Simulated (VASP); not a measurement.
# CdPt (P4/mmm) in VASP: notebook

The runs below take CdPt through single point, with r2SCAN.

All numbers are computed with VASP 6.6.1; they aren't measurements. Logs are shortened: lines on timing, memory, paths and dates and some standing lists are left out, and cuts for length are marked.

## (1) The cell of the first run

It takes space group P4/mmm (No. 123, tetragonal). The conventional cell has a = 2.909 Å, b = 2.909 Å, c = 3.747 Å, α = 90.00°, β = 90.00°, γ = 90.00°. Cd (site symmetry 4/mmm) has 8 Pt at 2.78 Å and 6 Cd at 2.91 to 3.75 Å within 3.8 Å. Pt (site symmetry 4/mmm) has 8 Cd at 2.78 Å and 6 Pt at 2.91 to 3.75 Å within 3.8 Å.

## (2) Single point, r2SCAN

File POSCAR:

```
CdPt
1.0
    2.9088718294      0.0000000000      0.0000000000
    0.0000000000      2.9088718294      0.0000000000
    0.0000000000      0.0000000000      3.7473924338
Cd Pt
1 1
Direct
    0.0000000000      0.0000000000      0.0000000000
    0.5000000000      0.5000000000      0.5000000000
```

File INCAR.step1:

```
SYSTEM = CdPt
PREC = Accurate
ENCUT = 520
ISMEAR = 1
SIGMA = 0.1
LREAL = .FALSE.
LASPH = .TRUE.
NELM = 100
NBANDS = 18
GGA = PE
ALGO = Normal
EDIFF = 1E-4
LWAVE = .TRUE.
LCHARG = .FALSE.
```

File INCAR.step2:

```
SYSTEM = CdPt
PREC = Accurate
ENCUT = 520
EDIFF = 1E-7
ISMEAR = 1
SIGMA = 0.1
LREAL = .FALSE.
LASPH = .TRUE.
NELM = 100
ALGO = Normal
ISIF = 2
LWAVE = .FALSE.
LCHARG = .FALSE.
METAGGA = R2SCAN
LMIXTAU = .TRUE.
NBANDS = 18
ISTART = 1
```

File KPOINTS:

```
regular mesh
0
G
  8 8 6
  0 0 0
```

Potentials or basis: VASP PAW PBE potentials, release 64 (Cd, Pt).

Command:

```
cat potpaw_PBE.64/Cd/POTCAR potpaw_PBE.64/Pt/POTCAR > POTCAR
cp INCAR.step1 INCAR
mpirun -np 1 vasp_std > vasp.out
cp INCAR.step2 INCAR
mpirun -np 1 vasp_std > vasp.out
```

OUTCAR:

```text
SYSTEM = CdPt
   PREC = Accurate
   ENCUT = 520
   EDIFF = 1E-7
   ISMEAR = 1
   LREAL = .FALSE.
   LASPH = .TRUE.
   NELM = 100
   ISIF = 2
   METAGGA = R2SCAN
   ISTART = 1

 ion  position               nearest neighbor table
   1  0.000  0.000  0.000-   2 2.78   2 2.78   2 2.78   2 2.78   2 2.78   2 2.78   2 2.78   2 2.78

   2  0.500  0.500  0.500-   1 2.78   1 2.78   1 2.78   1 2.78   1 2.78   1 2.78   1 2.78   1 2.78

  LATTYP: Found a simple tetragonal cell.
 ALAT       =     2.9088718294
 C/A-ratio  =     1.2882631665

  Lattice vectors:

 A1 = (   2.9088718294,   0.0000000000,   0.0000000000)
 A2 = (   0.0000000000,   2.9088718294,   0.0000000000)
 A3 = (   0.0000000000,   0.0000000000,   3.7473924338)

Analysis of symmetry for initial positions (statically):
=====================================================================
 Subroutine PRICEL returns:
 Original cell was already a primitive cell.

 Routine SETGRP: Setting up the symmetry group for a
 simple tetragonal supercell.

 Subroutine GETGRP returns: Found 16 space group operations
 (whereof 16 operations were pure point group operations)
 out of a pool of 16 trial point group operations.

The static configuration has the point symmetry D_4h.

Analysis of symmetry for dynamics (positions and initial velocities):
=====================================================================
 Subroutine PRICEL returns:
 Original cell was already a primitive cell.

 Routine SETGRP: Setting up the symmetry group for a
 simple tetragonal supercell.

 Subroutine GETGRP returns: Found 16 space group operations
 (whereof 16 operations were pure point group operations)
 out of a pool of 16 trial point group operations.

The dynamic configuration has the point symmetry D_4h.

 Subroutine INISYM returns: Found 16 space group operations
 (whereof 16 operations are pure point group operations),
 and found     1 'primitive' translations

----------------------------------------------------------------------------------------

                                     Primitive cell

  volume of cell :      31.7087

  direct lattice vectors                    reciprocal lattice vectors
     2.908871829  0.000000000  0.000000000     0.343775889  0.000000000  0.000000000
     0.000000000  2.908871829  0.000000000     0.000000000  0.343775889  0.000000000
     0.000000000  0.000000000  3.747392434     0.000000000  0.000000000  0.266852223

  length of vectors
     2.908871829  2.908871829  3.747392434     0.343775889  0.343775889  0.266852223

  position of ions in fractional coordinates (direct lattice)
     0.000000000  0.000000000  0.000000000
     0.500000000  0.500000000  0.500000000

  ion indices of the primitive-cell ions
   primitive index   ion index
                 1           1
                 2           2

----------------------------------------------------------------------------------------

 KPOINTS: regular mesh

Automatic generation of k-mesh.
 Grid dimensions read from file:
 generate k-points for:    8    8    6

 Generating k-lattice:

  Cartesian coordinates                     Fractional coordinates (reciprocal lattice)
     0.042971986  0.000000000  0.000000000     0.125000000  0.000000000  0.000000000
     0.000000000  0.042971986  0.000000000     0.000000000  0.125000000  0.000000000
     0.000000000  0.000000000  0.044475370     0.000000000  0.000000000  0.166666667

  Length of vectors
     0.042971986  0.042971986  0.044475370

  Shift w.r.t. Gamma in fractional coordinates (k-lattice)
     0.000000000  0.000000000  0.000000000

 Subroutine IBZKPT returns following result:
 ===========================================

 Found     60 irreducible k-points:

 Following reciprocal coordinates:
            Coordinates               Weight
  0.000000  0.000000  0.000000      1.000000
  0.125000  0.000000  0.000000      4.000000
  0.250000  0.000000  0.000000      4.000000
  0.375000  0.000000  0.000000      4.000000
  0.500000  0.000000  0.000000      2.000000
  0.125000  0.125000  0.000000      4.000000
[... 16 lines left out ...]
  0.375000  0.125000  0.166667     16.000000
  0.500000  0.125000  0.166667      8.000000
 [... further k-points ...]
   k-points           NKPTS =     60   k-points in BZ     NKDIM =     60   number of bands    NBANDS=     18
   number of dos      NEDOS =    301   number of ions     NIONS =      2
   total plane-waves  NPLWV =  16128
   dimension x,y,z NGX =    24 NGY =   24 NGZ =   28
   dimension x,y,z NGXF=    48 NGYF=   48 NGZF=   56
   ions per type =               1   1
   NGX,Y,Z   is equivalent  to a cutoff of  13.72, 13.72, 12.42 a.u.
   NGXF,Y,Z  is equivalent  to a cutoff of  27.43, 27.43, 24.84 a.u.
 SYSTEM =  CdPt
   PREC   = accura    normal or accurate (medium, high low for compatibility)
   ISTART =      1    job   : 0-new  1-cont  2-samecut
   ICHARG =      0    charge: 1-file 2-atom 10-const
   ISPIN  =      1    spin polarized calculation?
   LNONCOLLINEAR =      F non collinear calculations
   LSORBIT =      F    spin-orbit coupling
   LASPH  =      T    aspherical Exc in radial PAW
   ENCUT  =  520.0 eV  38.22 Ry    6.18 a.u.   5.41  5.41  6.97*2*pi/ulx,y,z
   NELM   =    100;   NELMIN=  2; NELMDL=  0     # of ELM steps
   EDIFF  = 0.1E-06   stopping-criterion for ELM
   LREAL  =      F    real-space projection
   EDIFFG = 0.1E-05   stopping-criterion for IOM
   NSW    =      0    number of steps for IOM
   IBRION =     -1    ionic relax: 0-MD 1-quasi-New 2-CG
   NFREE  =      0    steps in history (QN), initial steepest desc. (CG)
   ISIF   =      2    stress and relaxation
   ISYM   =      2    0-nonsym 1-usesym 2-fastsym
   POTIM  = 0.5000    time-step for ionic-motion
   TEBEG  =    0.0;   TEEND  =   0.0 temperature during run
   PSTRESS=    0.0 pullay stress
   NELECT =      22.0000    total number of electrons
   NUPDOWN=      -1.0000    fix difference up-down
   EMIN   =  10.00;   EMAX   =-10.00  energy-range for DOS
   EFERMI =   0.00;   METHOD = LEGACY
   ISMEAR =     1;   SIGMA  =   0.10  broadening in eV -4-tet -1-fermi 0-gaus
   EFERMI_NEDOS =   21; number of points for ismear=-14 and -15
   IALGO  =     38    algorithm
   IMIX   =      4    mixing-type and parameters
     AMIX     =   0.40;   BMIX     =  1.00
     AMIX_MAG =   1.60;   BMIX_MAG =  1.00
  volume/ion in A,a.u.               =      15.85       106.99
  Fermi-wavevector in a.u.,A,eV,Ry     =   1.449293  2.738767 28.578371  2.100451
  Thomas-Fermi vector in A             =   2.567036
   LORBIT       =      0    0 simple, 1 ext, 2 COOP (PROOUT), +10 PAW based schemes
   METAGGA = R2SCAN    functional components
   LHFCALC =     F    Hartree Fock is set to
   AEXX    =    0.0000 exact exchange contribution
   IVDW    =     0    specifies the selected vdW correction
   LEPSILON=     F    determine dielectric tensor
   LRPA    =     F    only Hartree local field effects (RPA)
 non-spin polarized calculation
 Methfessel and Paxton  Order N= 1 SIGMA  =   0.10
  energy-cutoff  :      520.00
  volume of cell :       31.71
 maximum number of plane-waves:       878
 NGX is ok and might be reduce to    24
   NGX = 11   NGY = 11   NGZ = 13

 number of electron      21.9999991 magnetization

 Free energy of the ion-electron system (eV)
  ---------------------------------------------------
  ext. energy  EPLUGINS =         0.00000000
  ---------------------------------------------------
  free energy    TOTEN  =       -72.25040893 eV

  energy without entropy =      -72.24990416  energy(sigma->0) =      -72.25024067

 E-fermi :   7.4095     XC(G=0): -13.9569

 val. band max:        7.3610867804   @ k =   0.5000   0.5000   0.0000
 cond. band min:       7.4530786756   @ k =   0.2500   0.2500   0.5000
 fundamental gap:      0.0919918952
 Fermi energy:         7.4095084082

 k-point     1 :       0.0000    0.0000    0.0000
  band No.  band energies     occupation
      1      -3.0714      2.00000
      2      -2.8760      2.00000
      3      -2.6176      2.00000
      4      -1.5437      2.00000
      5      -1.5437      2.00000
      6      -1.1593      2.00000
[... 10 lines left out ...]
     17      24.3929      0.00000
     18      24.5711      0.00000

 k-point     2 :       0.1250    0.0000    0.0000
  band No.  band energies     occupation
      1      -2.8130      2.00000
      2      -2.6614      2.00000
      3      -2.4898      2.00000
      4      -1.6298      2.00000
      5      -1.5075      2.00000
      6      -1.2324      2.00000
[... 10 lines left out ...]
     17      23.8522      0.00000
     18      26.2835      0.00000

 k-point     3 :       0.2500    0.0000    0.0000
  band No.  band energies     occupation
      1      -2.6098      2.00000
      2      -2.1279      2.00000
      3      -1.8309      2.00000
      4      -1.6130      2.00000
      5      -1.4184      2.00000
      6      -1.4046      2.00000
[... 10 lines left out ...]
     17      23.6017      0.00000
     18      25.3992      0.00000

 k-point     4 :       0.3750    0.0000    0.0000
  band No.  band energies     occupation
      1      -2.4413      2.00000
      2      -2.0233      2.00000
      3      -1.7370      2.00000
      4      -1.5710      2.00000
      5      -1.3262      2.00000
      6      -0.1111      2.00000
[... 375 lines left out ...]
      4      -1.6361      2.00000
      5      -1.5873      2.00000
      6      -0.6305      2.00000
[... 10 lines left out ...]
     17      24.1595      0.00000
     18      25.8041      0.00000

 k-point    23 :       0.3750    0.1250    0.1667
  band No.  band energies     occupation
      1      -2.3001      2.00000
      2      -2.2365      2.00000
      3      -1.8126      2.00000
      4      -1.6493      2.00000
      5      -1.5374      2.00000
      6       0.7635      2.00000
[... 10 lines left out ...]
     17      23.3165      0.00000
     18      24.3843      0.00000

 k-point    24 :       0.5000    0.1250    0.1667
  band No.  band energies     occupation
      1      -2.3755      2.00000
      2      -2.1905      2.00000
      3      -1.8874      2.00000
      4      -1.6086      2.00000
      5      -1.4471      2.00000
      6       1.9391      2.00000
[... 10 lines left out ...]
     17      21.9486      0.00000
     18      22.9339      0.00000

 [... further k-points ...]

------------------------ aborting loop because EDIFF is reached ----------------------------------------

  FORCE on cell =-STRESS in cart. coord.  units (eV):
  Direction    XX          YY          ZZ          XY          YZ          ZX
  --------------------------------------------------------------------------------------
  -------------------------------------------------------------------------------------
  Total        2.8868573      2.8868573      3.2303104      0.0000000      0.0000000      0.0000000
  in kB      145.8671677    145.8671677    163.2211728      0.0000000      0.0000000      0.0000000
  external PRESSURE =     151.6518361 kB  Pullay stress =       0.0000000 kB

 VOLUME and BASIS-vectors are now :
 -----------------------------------------------------------------------------
  energy-cutoff  :      520.00
  volume of cell :       31.71
      direct lattice vectors                 reciprocal lattice vectors
     2.908871829  0.000000000  0.000000000     0.343775889  0.000000000  0.000000000
     0.000000000  2.908871829  0.000000000     0.000000000  0.343775889  0.000000000
     0.000000000  0.000000000  3.747392434     0.000000000  0.000000000  0.266852223

 POSITION                                       TOTAL-FORCE (eV/Angst)
 -----------------------------------------------------------------------------------
      0.00000      0.00000      0.00000         0.000000      0.000000      0.000000
      1.45444      1.45444      1.87370         0.000000      0.000000      0.000000
 -----------------------------------------------------------------------------------
    total drift:                                0.000000      0.000000     -0.000000

  FREE ENERGIE OF THE ION-ELECTRON SYSTEM (eV)
  ---------------------------------------------------
  free  energy   TOTEN  =       -72.2504089262 eV

  energy  without entropy=      -72.2499041565  energy(sigma->0) =      -72.25024067
```

It took 49 s on 1 thread of Intel Xeon 8481C, shared host; peak memory 0.17 GiB.

Results:

```
Free energy            : -72.2504 eV
Pressure               : 15.2 GPa
Band gap on the k mesh : zero (bands 11 and 12 overlap by 6.37 eV)
```

Caveat: the cell stands under pressure; the PAW data sets were made with another functional, which shifts forces and pressure a little; spin-orbit coupling is left out, which moves the levels of the heavy elements.

## (3) Single point, r2SCAN

This run uses another cell than the first one, of 16.28 Å³/atom.

File POSCAR:

```
CdPt
1.0
    2.9348452736      0.0000000000      0.0000000000
    0.0000000000      2.9348452736      0.0000000000
    0.0000000000      0.0000000000      3.7808530653
Cd Pt
1 1
Direct
    0.0000000000      0.0000000000      0.0000000000
    0.5000000000      0.5000000000      0.5000000000
```

File INCAR.step1:

```
SYSTEM = CdPt
PREC     = Accurate       ! precision mode
ENCUT    = 520            ! plane-wave cutoff, eV
ISMEAR   = 1              ! smearing method
SIGMA    = 0.1            ! smearing width, eV
LREAL    = .FALSE.        ! projectors in reciprocal space
LASPH    = .TRUE.         ! aspherical terms in the spheres
NELM     = 60             ! most SCF steps
NBANDS   = 18             ! bands
GGA      = PE             ! functional
ALGO     = Normal         ! electronic algorithm
EDIFF    = 1E-4           ! SCF threshold, eV
LWAVE    = .TRUE.         ! write WAVECAR
LCHARG   = .FALSE.        ! write CHGCAR
```

File INCAR.step2:

```
SYSTEM = CdPt
PREC     = Accurate       ! precision mode
ENCUT    = 520            ! plane-wave cutoff, eV
EDIFF    = 1E-6           ! SCF threshold, eV
ISMEAR   = 1              ! smearing method
SIGMA    = 0.1            ! smearing width, eV
LREAL    = .FALSE.        ! projectors in reciprocal space
LASPH    = .TRUE.         ! aspherical terms in the spheres
NELM     = 60             ! most SCF steps
ALGO     = Normal         ! electronic algorithm
ISIF     = 2              ! what is computed and relaxed
LWAVE    = .FALSE.        ! write WAVECAR
LCHARG   = .FALSE.        ! write CHGCAR
METAGGA  = R2SCAN         ! meta-GGA
LMIXTAU  = .TRUE.       
NBANDS   = 18             ! bands
ISTART   = 1
```

File KPOINTS:

```
Automatic mesh
0
G
  8 8 6
  0 0 0
```

Potentials or basis: VASP PAW PBE potentials, release 64 (Cd, Pt).

Command:

```
cat potpaw_PBE.64/Cd/POTCAR potpaw_PBE.64/Pt/POTCAR > POTCAR
cp INCAR.step1 INCAR
mpirun -np 1 vasp_std > vasp.out
cp INCAR.step2 INCAR
mpirun -np 1 vasp_std > vasp.out
```

Wall time 66 s (1 thread of Intel Xeon 8481C, shared host); peak memory 0.18 GiB.

Results (log left out):

```yaml
Free_energy: -72.3157 eV
Pressure: 9.3 GPa
Band_gap_on_the_k_mesh: zero (bands 11 and 12 overlap by 6.18 eV)
```

Stress tensor (GPa, compression positive):
```
 8.78  0.00  0.00
 0.00  8.78  0.00
 0.00  0.00 10.43
```

Levels at points of the mesh, in eV from the Fermi level:
| k point | band 9 | band 10 | band 11 | band 12 | band 13 | band 14 |
| --- | --- | --- | --- | --- | --- | --- |
| (0.00, 0.00, 0.00) | -1.59 | -1.59 | -1.10 | 1.88 | 8.24 | 9.25 |
| (0.50, 0.00, 0.00) | -3.42 | -2.63 | -1.84 | 1.00 | 9.53 | 9.54 |
| (0.50, 0.50, 0.00) | -2.27 | 0.03 | 0.03 | 0.04 | 5.16 | 6.65 |
| (0.00, 0.00, 0.50) | -2.55 | -2.40 | -2.40 | -1.19 | 14.32 | 14.51 |
| (0.50, 0.00, 0.50) | -1.77 | -1.59 | -1.50 | -1.11 | 2.88 | 4.39 |
| (0.50, 0.50, 0.50) | -1.81 | 0.05 | 4.51 | 5.41 | 5.41 | 5.93 |

Caveat: the cell stands under pressure; the PAW data sets were made with another functional, which shifts forces and pressure a little; spin-orbit coupling is left out, which moves the levels of the heavy elements.

## (4) Single point, r2SCAN

This run uses another cell than the first one, of 17.14 Å³/atom.

File POSCAR:

```
CdPt
1.0
    2.9854560000      0.0000000000      0.0000000000
    0.0000000000      2.9854560000      0.0000000000
    0.0000000000      0.0000000000      3.8460530000
Cd Pt
1 1
Direct
    0.0000000000      0.0000000000      0.0000000000
    0.5000000000      0.5000000000      0.5000000000
```

File INCAR.step1:

```
SYSTEM = CdPt
  PREC = Accurate
  ENCUT = 520
  ISMEAR = 1
  SIGMA = 0.1
  LREAL = .False.
  LASPH = .True.
  NELM = 100
  NBANDS = 18
  GGA = PE
  ALGO = Normal
  EDIFF = 1E-4
  LWAVE = .True.
  LCHARG = .False.
```

File INCAR.step2:

```
SYSTEM = CdPt
  PREC = Accurate
  ENCUT = 520
  EDIFF = 1E-7
  ISMEAR = 1
  SIGMA = 0.1
  LREAL = .False.
  LASPH = .True.
  NELM = 100
  ALGO = Normal
  ISIF = 2
  LWAVE = .False.
  LCHARG = .True.
  METAGGA = R2SCAN
  LMIXTAU = .True.
  LELF = .True.
  LVHAR = .True.
  NBANDS = 18
  ISTART = 1
```

File KPOINTS:

```
regular mesh
0
Gamma
  8 8 6
  0 0 0
```

Command:

```
cat potpaw_PBE.64/Cd/POTCAR potpaw_PBE.64/Pt/POTCAR > POTCAR
cp INCAR.step1 INCAR
mpirun -np 1 vasp_std > vasp.out
cp INCAR.step2 INCAR
mpirun -np 1 vasp_std > vasp.out
```

Wall time 71 s (1 thread of Intel Xeon 8481C, shared host); peak memory 0.18 GiB.

Results (log left out):

| Property | Result |
| --- | --- |
| Free energy | -72.3635 eV |
| Pressure | 0.0 GPa |
| Band gap on the k mesh | zero (bands 11 and 12 overlap by 5.85 eV) |

Stress tensor (GPa, compression positive):
```
-0.32  0.00  0.00
 0.00 -0.32  0.00
 0.00  0.00  0.73
```

Levels at points of the mesh, in eV from the Fermi level:
```tsv
k point	band 7	band 8	band 9	band 10	band 11	band 12	band 13	band 14	band 15	band 16
(0.00, 0.00, 0.00)	-4.16	-3.63	-1.51	-1.51	-1.03	1.95	7.74	9.06	9.06	15.99
(0.50, 0.00, 0.00)	-4.01	-3.86	-3.30	-2.43	-1.71	0.92	9.21	9.28	10.57	11.26
(0.50, 0.50, 0.00)	-2.34	-2.34	-2.18	0.02	0.17	0.17	4.81	6.19	10.01	10.96
(0.00, 0.00, 0.50)	-5.86	-4.42	-2.37	-2.22	-2.22	-1.11	14.03	14.10	14.10	14.25
(0.50, 0.00, 0.50)	-3.87	-1.96	-1.54	-1.51	-1.44	-0.90	2.64	4.06	14.65	14.96
(0.50, 0.50, 0.50)	-4.44	-4.44	-1.69	0.03	4.26	5.28	5.28	5.57	6.20	6.55
```

Caveat: the PAW data sets were made with another functional, which shifts forces and pressure a little; spin-orbit coupling is left out, which moves the levels of the heavy elements.

(Continued in part 2 of 2.)

The gap in the log of VASP goes by the Fermi energy; the results here count the filled bands.